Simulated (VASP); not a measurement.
# TePb2S (P1) in VASP: a series of runs

The runs below take TePb2S through single point, with PBEsol.

Everything below comes from runs of VASP 6.6.1. Logs are shortened: lines on timing, memory, paths and dates and some standing lists are left out, and cuts for length are marked.

### 1 The cell of the first run

The typed cell holds 4 atoms: a = 7.700 Å, b = 7.700 Å, c = 7.700 Å, α = 33.54°, β = 33.54°, γ = 33.54°.

### 2 Single point, PBEsol

The input, INCAR:

```
SYSTEM = TePb2S
PREC = Accurate
ENCUT = 500
EDIFF = 1E-6
ISMEAR = 0
SIGMA = 0.01
LREAL = .FALSE.
LASPH = .TRUE.
NELM = 120
ALGO = Normal
ISIF = 2
LWAVE = .FALSE.
LCHARG = .FALSE.
GGA = PS
NBANDS = 28
GGA_COMPAT = .FALSE.
```

The input, KPOINTS:

```
Automatic mesh
0
G
  3 3 3
  0 0 0
```

The input, POSCAR:

```
TePb2S
1.0
    2.2219760000      1.2828580000      7.2598920000
   -2.2219760000      1.2828580000      7.2598920000
    0.0000000000     -2.5657170000      7.2598920000
Te Pb S
1 2 1
Direct
    0.5010307266      0.5026957176      0.4968727958
    0.7398042685      0.7411079948      0.7446927409
    0.2601259204      0.2570845591      0.2571223349
   -0.0036511409      0.0009522637      0.0007157788
```

Potentials or basis: VASP PAW PBE potentials, release 64 (Te, Pb_d, S).

On the command line:

```
> cat potpaw_PBE.64/Te/POTCAR potpaw_PBE.64/Pb_d/POTCAR potpaw_PBE.64/S/POTCAR > POTCAR
> mpirun -np 1 vasp_std > vasp.out
```

OUTCAR:

```text
SYSTEM = TePb2S
   PREC = Accurate
   ENCUT = 500
   EDIFF = 1E-6
   ISMEAR = 0
   LREAL = .FALSE.
   LASPH = .TRUE.
   NELM = 120
   ISIF = 2
   GGA = PS

 ion  position               nearest neighbor table
   1  0.501  0.503  0.497-   2 3.23   3 3.23   3 3.25   3 3.25   2 3.26   2 3.26
   2  0.740  0.741  0.745-   4 3.04   4 3.05   4 3.06   1 3.23   1 3.26   1 3.26
   3  0.260  0.257  0.257-   4 3.02   4 3.04   4 3.05   1 3.23   1 3.25   1 3.25
   4  0.996  0.001  0.001-   3 3.02   2 3.04   3 3.04   3 3.05   2 3.05   2 3.06

  LATTYP: Found a trigonal (rhomboedric) cell.
 ALAT       =     7.6999307688
 COS(alpha) =     0.8334536641

  Lattice vectors:

 A1 = (   2.2219760000,   1.2828580000,   7.2598920000)
 A2 = (  -2.2219760000,   1.2828580000,   7.2598920000)
 A3 = (   0.0000000000,  -2.5657170000,   7.2598920000)

Analysis of symmetry for initial positions (statically):
=====================================================================
 Subroutine PRICEL returns:
 Original cell was already a primitive cell.

 Routine SETGRP: Setting up the symmetry group for a
 trigonal (rhombohedral) supercell.

 Subroutine GETGRP returns: Found  1 space group operations
 (whereof  1 operations were pure point group operations)
 out of a pool of 12 trial point group operations.

The static configuration has the point symmetry C_1 .

Analysis of symmetry for dynamics (positions and initial velocities):
=====================================================================
 Subroutine PRICEL returns:
 Original cell was already a primitive cell.

 Routine SETGRP: Setting up the symmetry group for a
 trigonal (rhombohedral) supercell.

 Subroutine GETGRP returns: Found  1 space group operations
 (whereof  1 operations were pure point group operations)
 out of a pool of 12 trial point group operations.

The dynamic configuration has the point symmetry C_1 .

 Subroutine INISYM returns: Found  1 space group operations
 (whereof  1 operations are pure point group operations),
 and found     1 'primitive' translations

----------------------------------------------------------------------------------------

                                     Primitive cell

  volume of cell :     124.1651

  direct lattice vectors                    reciprocal lattice vectors
     2.221976000  1.282858000  7.259892000     0.225024933  0.129918216  0.045914371
    -2.221976000  1.282858000  7.259892000    -0.225024933  0.129918216  0.045914371
     0.000000000 -2.565717000  7.259892000     0.000000000 -0.259836433  0.045914353

  length of vectors
     7.699930769  7.699930769  7.699930881     0.263861882  0.263861882  0.263861895

  position of ions in fractional coordinates (direct lattice)
     0.501030727  0.502695718  0.496872796
     0.739804269  0.741107995  0.744692741
     0.260125920  0.257084559  0.257122335
     0.996348859  0.000952264  0.000715779

  ion indices of the primitive-cell ions
   primitive index   ion index
                 1           1
                 2           2
                 3           3
                 4           4

----------------------------------------------------------------------------------------

 KPOINTS: Automatic mesh

Automatic generation of k-mesh.
 Grid dimensions read from file:
 generate k-points for:    3    3    3

 Generating k-lattice:

  Cartesian coordinates                     Fractional coordinates (reciprocal lattice)
     0.075008311  0.043306072  0.015304790     0.333333333  0.000000000 -0.000000000
    -0.075008311  0.043306072  0.015304790     0.000000000  0.333333333 -0.000000000
     0.000000000 -0.086612144  0.015304784    -0.000000000 -0.000000000  0.333333333

  Length of vectors
     0.087953961  0.087953961  0.087953965

  Shift w.r.t. Gamma in fractional coordinates (k-lattice)
     0.000000000  0.000000000  0.000000000

 Subroutine IBZKPT returns following result:
 ===========================================

 Found     14 irreducible k-points:

 Following reciprocal coordinates:
            Coordinates               Weight
  0.000000  0.000000  0.000000      1.000000
  0.333333  0.000000  0.000000      2.000000
  0.000000  0.333333  0.000000      2.000000
 -0.000000 -0.000000  0.333333      2.000000
  0.333333  0.333333  0.000000      2.000000
 -0.333333  0.000000 -0.333333      2.000000
  0.000000  0.333333  0.333333      2.000000
 -0.333333  0.333333  0.000000      2.000000
  0.333333 -0.000000 -0.333333      2.000000
  0.000000 -0.333333  0.333333      2.000000
  0.333333  0.333333  0.333333      2.000000
 -0.333333  0.333333  0.333333      2.000000
  0.333333 -0.333333  0.333333      2.000000
  0.333333  0.333333 -0.333333      2.000000
   k-points           NKPTS =     14   k-points in BZ     NKDIM =     14   number of bands    NBANDS=     28
   number of dos      NEDOS =    301   number of ions     NIONS =      4
   total plane-waves  NPLWV = 175616
   dimension x,y,z NGX =    56 NGY =   56 NGZ =   56
   dimension x,y,z NGXF=   112 NGYF=  112 NGZF=  112
   ions per type =               1   2   1
   NGX,Y,Z   is equivalent  to a cutoff of  12.09, 12.09, 12.09 a.u.
   NGXF,Y,Z  is equivalent  to a cutoff of  24.18, 24.18, 24.18 a.u.
 SYSTEM =  TePb2S
   PREC   = accura    normal or accurate (medium, high low for compatibility)
   ISTART =      0    job   : 0-new  1-cont  2-samecut
   ICHARG =      2    charge: 1-file 2-atom 10-const
   ISPIN  =      1    spin polarized calculation?
   LNONCOLLINEAR =      F non collinear calculations
   LSORBIT =      F    spin-orbit coupling
   LASPH  =      T    aspherical Exc in radial PAW
   ENCUT  =  500.0 eV  36.75 Ry    6.06 a.u.  14.04 14.04 14.04*2*pi/ulx,y,z
   NELM   =    120;   NELMIN=  2; NELMDL= -5     # of ELM steps
   EDIFF  = 0.1E-05   stopping-criterion for ELM
   LREAL  =      F    real-space projection
   EDIFFG = 0.1E-04   stopping-criterion for IOM
   NSW    =      0    number of steps for IOM
   IBRION =     -1    ionic relax: 0-MD 1-quasi-New 2-CG
   NFREE  =      0    steps in history (QN), initial steepest desc. (CG)
   ISIF   =      2    stress and relaxation
   ISYM   =      2    0-nonsym 1-usesym 2-fastsym
   POTIM  = 0.5000    time-step for ionic-motion
   TEBEG  =    0.0;   TEEND  =   0.0 temperature during run
   PSTRESS=    0.0 pullay stress
   NELECT =      40.0000    total number of electrons
   NUPDOWN=      -1.0000    fix difference up-down
   EMIN   =  10.00;   EMAX   =-10.00  energy-range for DOS
   EFERMI =   0.00;   METHOD = LEGACY
   ISMEAR =     0;   SIGMA  =   0.01  broadening in eV -4-tet -1-fermi 0-gaus
   EFERMI_NEDOS =   21; number of points for ismear=-14 and -15
   IALGO  =     38    algorithm
   IMIX   =      4    mixing-type and parameters
     AMIX     =   0.40;   BMIX     =  1.00
     AMIX_MAG =   1.60;   BMIX_MAG =  1.00
  volume/ion in A,a.u.               =      31.04       209.48
  Fermi-wavevector in a.u.,A,eV,Ry     =   1.122264  2.120771 17.136216  1.259476
  Thomas-Fermi vector in A             =   2.258923
   LORBIT       =      0    0 simple, 1 ext, 2 COOP (PROOUT), +10 PAW based schemes
   GGA     = PS    functional components
   LHFCALC =     F    Hartree Fock is set to
   AEXX    =    0.0000 exact exchange contribution
   IVDW    =     0    specifies the selected vdW correction
   LEPSILON=     F    determine dielectric tensor
   LRPA    =     F    only Hartree local field effects (RPA)
 non-spin polarized calculation
 Gauss-broadening in eV      SIGMA  =   0.01
  energy-cutoff  :      500.00
  volume of cell :      124.17
 maximum number of plane-waves:      3173
   NGX = 29   NGY = 29   NGZ = 29

 number of electron      40.0000001 magnetization

 Free energy of the ion-electron system (eV)
  ---------------------------------------------------
  ext. energy  EPLUGINS =         0.00000000
  ---------------------------------------------------
  free energy    TOTEN  =       -17.55146390 eV

  energy without entropy =      -17.55146390  energy(sigma->0) =      -17.55146390

 E-fermi :   5.0659     XC(G=0):  -9.4941

 val. band max:        5.0226628103   @ k =   0.0000   0.0000   0.0000
 cond. band min:       5.6993134748   @ k =   0.0000   0.0000   0.0000
 fundamental gap:      0.6766506645
 Fermi energy:         5.0659163324

 k-point     1 :       0.0000    0.0000    0.0000
  band No.  band energies     occupation
      1     -11.5950      2.00000
      2     -11.5948      2.00000
      3     -11.5796      2.00000
      4     -11.5791      2.00000
      5     -11.5782      2.00000
      6     -11.5674      2.00000
[... 20 lines left out ...]
     27      11.2141      0.00000
     28      11.3569      0.00000

 k-point     2 :       0.3333    0.0000    0.0000
  band No.  band energies     occupation
      1     -11.6259      2.00000
      2     -11.5910      2.00000
      3     -11.5840      2.00000
      4     -11.5836      2.00000
      5     -11.5692      2.00000
      6     -11.5670      2.00000
[... 20 lines left out ...]
     27      10.3610      0.00000
     28      11.6709      0.00000

 k-point     3 :       0.0000    0.3333    0.0000
  band No.  band energies     occupation
      1     -11.6257      2.00000
      2     -11.5915      2.00000
      3     -11.5841      2.00000
      4     -11.5837      2.00000
      5     -11.5690      2.00000
      6     -11.5666      2.00000
[... 20 lines left out ...]
     27      10.3583      0.00000
     28      11.6771      0.00000

 k-point     4 :      -0.0000   -0.0000    0.3333
  band No.  band energies     occupation
      1     -11.6256      2.00000
      2     -11.5919      2.00000
      3     -11.5843      2.00000
      4     -11.5839      2.00000
      5     -11.5686      2.00000
      6     -11.5663      2.00000
[... 268 lines left out ...]
     27       9.9962      0.00000
     28      12.5149      0.00000

 k-point    13 :       0.3333   -0.3333    0.3333
  band No.  band energies     occupation
      1     -11.6299      2.00000
      2     -11.5934      2.00000
      3     -11.5888      2.00000
      4     -11.5844      2.00000
      5     -11.5697      2.00000
      6     -11.5650      2.00000
[... 20 lines left out ...]
     27      10.0062      0.00000
     28      12.5088      0.00000

 k-point    14 :       0.3333    0.3333   -0.3333
  band No.  band energies     occupation
      1     -11.6299      2.00000
      2     -11.5940      2.00000
      3     -11.5887      2.00000
      4     -11.5843      2.00000
      5     -11.5694      2.00000
      6     -11.5649      2.00000
[... 20 lines left out ...]
     27      10.0115      0.00000
     28      12.5039      0.00000

------------------------ aborting loop because EDIFF is reached ----------------------------------------

  FORCE on cell =-STRESS in cart. coord.  units (eV):
  Direction    XX          YY          ZZ          XY          YZ          ZX
  --------------------------------------------------------------------------------------
  -------------------------------------------------------------------------------------
  Total       -1.8876997     -1.8542661     -2.4216758     -0.0113386     -0.0128898     -0.0068332
  in kB      -24.3581343    -23.9267198    -31.2483517     -0.1463092     -0.1663252     -0.0881729
  external PRESSURE =     -26.5110686 kB  Pullay stress =       0.0000000 kB

 VOLUME and BASIS-vectors are now :
 -----------------------------------------------------------------------------
  energy-cutoff  :      500.00
  volume of cell :      124.17
      direct lattice vectors                 reciprocal lattice vectors
     2.221976000  1.282858000  7.259892000     0.225024933  0.129918216  0.045914371
    -2.221976000  1.282858000  7.259892000    -0.225024933  0.129918216  0.045914371
     0.000000000 -2.565717000  7.259892000     0.000000000 -0.259836433  0.045914353

 POSITION                                       TOTAL-FORCE (eV/Angst)
 -----------------------------------------------------------------------------------
     -0.00370      0.01280     10.89419        -0.010668     -0.038964     -0.049192
     -0.00290     -0.01087     16.15765         0.013915      0.017265      0.014555
      0.00676      0.00380      5.62157        -0.005711     -0.011404      0.002609
      2.21175      1.27756      7.24549         0.002464      0.033103      0.032028
 -----------------------------------------------------------------------------------
    total drift:                               -0.000039      0.000009     -0.000278

  FREE ENERGIE OF THE ION-ELECTRON SYSTEM (eV)
  ---------------------------------------------------
  free  energy   TOTEN  =       -17.5514638950 eV

  energy  without entropy=      -17.5514638950  energy(sigma->0) =      -17.55146390
```

It took 2 min on 1 thread of Intel Xeon 8481C, shared host; peak memory 0.42 GiB.

Results:

```yaml
Free_energy: -17.5515 eV
Pressure: -2.7 GPa
Largest_force: 0.064 eV/Å
Band_gap_on_the_k_mesh: 0.68 eV
```

Forces on the atoms (eV/Å):
```
Te  -0.011 -0.039 -0.049
Pb   0.014  0.017  0.015
Pb  -0.006 -0.011  0.003
S    0.002  0.033  0.032
```

Stress tensor (GPa, compression positive):
```
-2.44 -0.01 -0.01
-0.01 -2.39 -0.02
-0.01 -0.02 -3.12
```

Caveat: the k points lie up to 0.55 Å⁻¹ apart; the PAW data sets were made with another functional, which shifts forces and pressure a little; spin-orbit coupling is left out, which moves the levels of the heavy elements.

### 3 Single point, PBEsol

The input, INCAR:

```
PREC = Accurate
ENCUT = 500
EDIFF = 1E-6
ISMEAR = 0
SIGMA = 0.01
LREAL = F
LASPH = T
NELM = 120
ALGO = Normal
ISIF = 2
LWAVE = F
LCHARG = T
GGA = PS
LELF = T
LVHAR = T
NBANDS = 28
GGA_COMPAT = F
```

The input, KPOINTS:

```
Automatic mesh
0
Gamma
  3 3 3
```

The input, POSCAR:

```
TePb2S
1.0
    2.2219760000      1.2828580000      7.2598920000
   -2.2219760000      1.2828580000      7.2598920000
    0.0000000000     -2.5657170000      7.2598920000
Te Pb S
1 2 1
Direct
    0.5002085059      0.5005403143      0.4993726898
    0.7413292208      0.7415908921      0.7423083562
    0.2586562947      0.2580476816      0.2580547502
   -0.0007362498      0.0001853844      0.0001500045
```

Potentials or basis: VASP PAW PBE potentials, release 64 (Te, Pb_d, S).

On the command line:

```
> cat potpaw_PBE.64/Te/POTCAR potpaw_PBE.64/Pb_d/POTCAR potpaw_PBE.64/S/POTCAR > POTCAR
> mpirun -np 1 vasp_std > vasp.out
```

OUTCAR:

```text
PREC = Accurate
   ENCUT = 500
   EDIFF = 1E-6
   ISMEAR = 0
   LREAL = F
   LASPH = T
   NELM = 120
   ISIF = 2
   GGA = PS

 ion  position               nearest neighbor table
   1  0.500  0.501  0.499-   2 3.25   3 3.25   3 3.25   3 3.25   2 3.25   2 3.25
   2  0.741  0.742  0.742-   4 3.04   4 3.04   4 3.04   1 3.25   1 3.25   1 3.25
   3  0.259  0.258  0.258-   4 3.04   4 3.04   4 3.04   1 3.25   1 3.25   1 3.25
   4  0.999  0.000  0.000-   3 3.04   2 3.04   3 3.04   3 3.04   2 3.04   2 3.04

[... 621 lines left out ...]
  Direction    XX          YY          ZZ          XY          YZ          ZX
  --------------------------------------------------------------------------------------
  -------------------------------------------------------------------------------------
  Total       -1.8785789     -1.8717187     -2.4334079     -0.0022810     -0.0025148     -0.0015750
  in kB      -24.2404431    -24.1519212    -31.3997376     -0.0294335     -0.0324498     -0.0203236
  external PRESSURE =     -26.5973673 kB  Pullay stress =       0.0000000 kB

 VOLUME and BASIS-vectors are now :
 -----------------------------------------------------------------------------
  energy-cutoff  :      500.00
  volume of cell :      124.17
      direct lattice vectors                 reciprocal lattice vectors
     2.221976000  1.282858000  7.259892000     0.225024933  0.129918216  0.045914371
    -2.221976000  1.282858000  7.259892000    -0.225024933  0.129918216  0.045914371
     0.000000000 -2.565717000  7.259892000     0.000000000 -0.259836433  0.045914353

 POSITION                                       TOTAL-FORCE (eV/Angst)
 -----------------------------------------------------------------------------------
     -0.00074      0.00257     10.89072        -0.002203     -0.007709     -0.010022
     -0.00058     -0.00218     16.15492         0.002753      0.003377      0.027542
      0.00135      0.00076      5.62466        -0.000996     -0.002267     -0.023987
      2.21993      1.28177      7.25698         0.000447      0.006599      0.006467
 -----------------------------------------------------------------------------------
    total drift:                                0.000014      0.000024     -0.000107

  FREE ENERGIE OF THE ION-ELECTRON SYSTEM (eV)
  ---------------------------------------------------
  free  energy   TOTEN  =       -17.5521502959 eV

  energy  without entropy=      -17.5521502959  energy(sigma->0) =      -17.55215030
```

OSZICAR:

```text
N       E                     dE             d eps       ncg     rms          rms(c)
DAV:   1     0.386626956719E+03    0.38663E+03   -0.17767E+04   784   0.140E+03
DAV:   2     0.228578281475E+02   -0.36377E+03   -0.35323E+03   796   0.378E+02
DAV:   3    -0.163171928965E+02   -0.39175E+02   -0.38463E+02  1048   0.141E+02
DAV:   4    -0.180877716818E+02   -0.17706E+01   -0.17651E+01   924   0.315E+01
DAV:   5    -0.181655013952E+02   -0.77730E-01   -0.77722E-01  1036   0.683E+00    0.524E+00
DAV:   6    -0.175554002926E+02    0.61010E+00   -0.15159E+00  1108   0.732E+00    0.341E+00
DAV:   7    -0.175531608027E+02    0.22395E-02   -0.28298E-01   880   0.222E+00    0.189E+00
DAV:   8    -0.175525058436E+02    0.65496E-03   -0.26578E-02  1032   0.111E+00    0.259E-01
DAV:   9    -0.175519611836E+02    0.54466E-03   -0.37196E-03   960   0.312E-01    0.168E-01
DAV:  10    -0.175521120162E+02   -0.15083E-03   -0.65513E-04   964   0.133E-01    0.643E-02
DAV:  11    -0.175521502668E+02   -0.38251E-04   -0.70765E-05   980   0.514E-02    0.248E-02
DAV:  12    -0.175521507386E+02   -0.47175E-06   -0.16162E-05   940   0.207E-02    0.969E-03
DAV:  13    -0.175521502959E+02    0.44270E-06   -0.43231E-06   780   0.171E-02
   1 F= -.17552150E+02 E0= -.17552150E+02  d E =-.259989E-12
```

Run time: 2.4 min. Hardware: 1 thread of Intel Xeon 8481C, shared host; peak memory 0.42 GiB.

What came out:

```
Free energy            : -17.5522 eV
Pressure               : -2.7 GPa
Largest force          : 0.028 eV/Å
Band gap on the k mesh : 0.68 eV
```

Forces on the atoms (eV/Å):
```
Te  -0.002 -0.008 -0.010
Pb   0.003  0.003  0.028
Pb  -0.001 -0.002 -0.024
S    0.000  0.007  0.006
```

Stress tensor (GPa, compression positive):
```
-2.42  0.00  0.00
 0.00 -2.42  0.00
 0.00  0.00 -3.14
```

Levels at points of the mesh, in eV from the valence-band top:
| k point | band 17 | band 18 | band 19 | band 20 | band 21 | band 22 | band 23 | band 24 |
| --- | --- | --- | --- | --- | --- | --- | --- | --- |
| (0.00, 0.00, 0.00) | -1.51 | -0.60 | -0.60 | 0.00 | 0.68 | 1.66 | 1.66 | 4.52 |

Caveat: the k points lie up to 0.55 Å⁻¹ apart; the PAW data sets were made with another functional, which shifts forces and pressure a little; spin-orbit coupling is left out, which moves the levels of the heavy elements.

(Continued in part 2 of 2.)
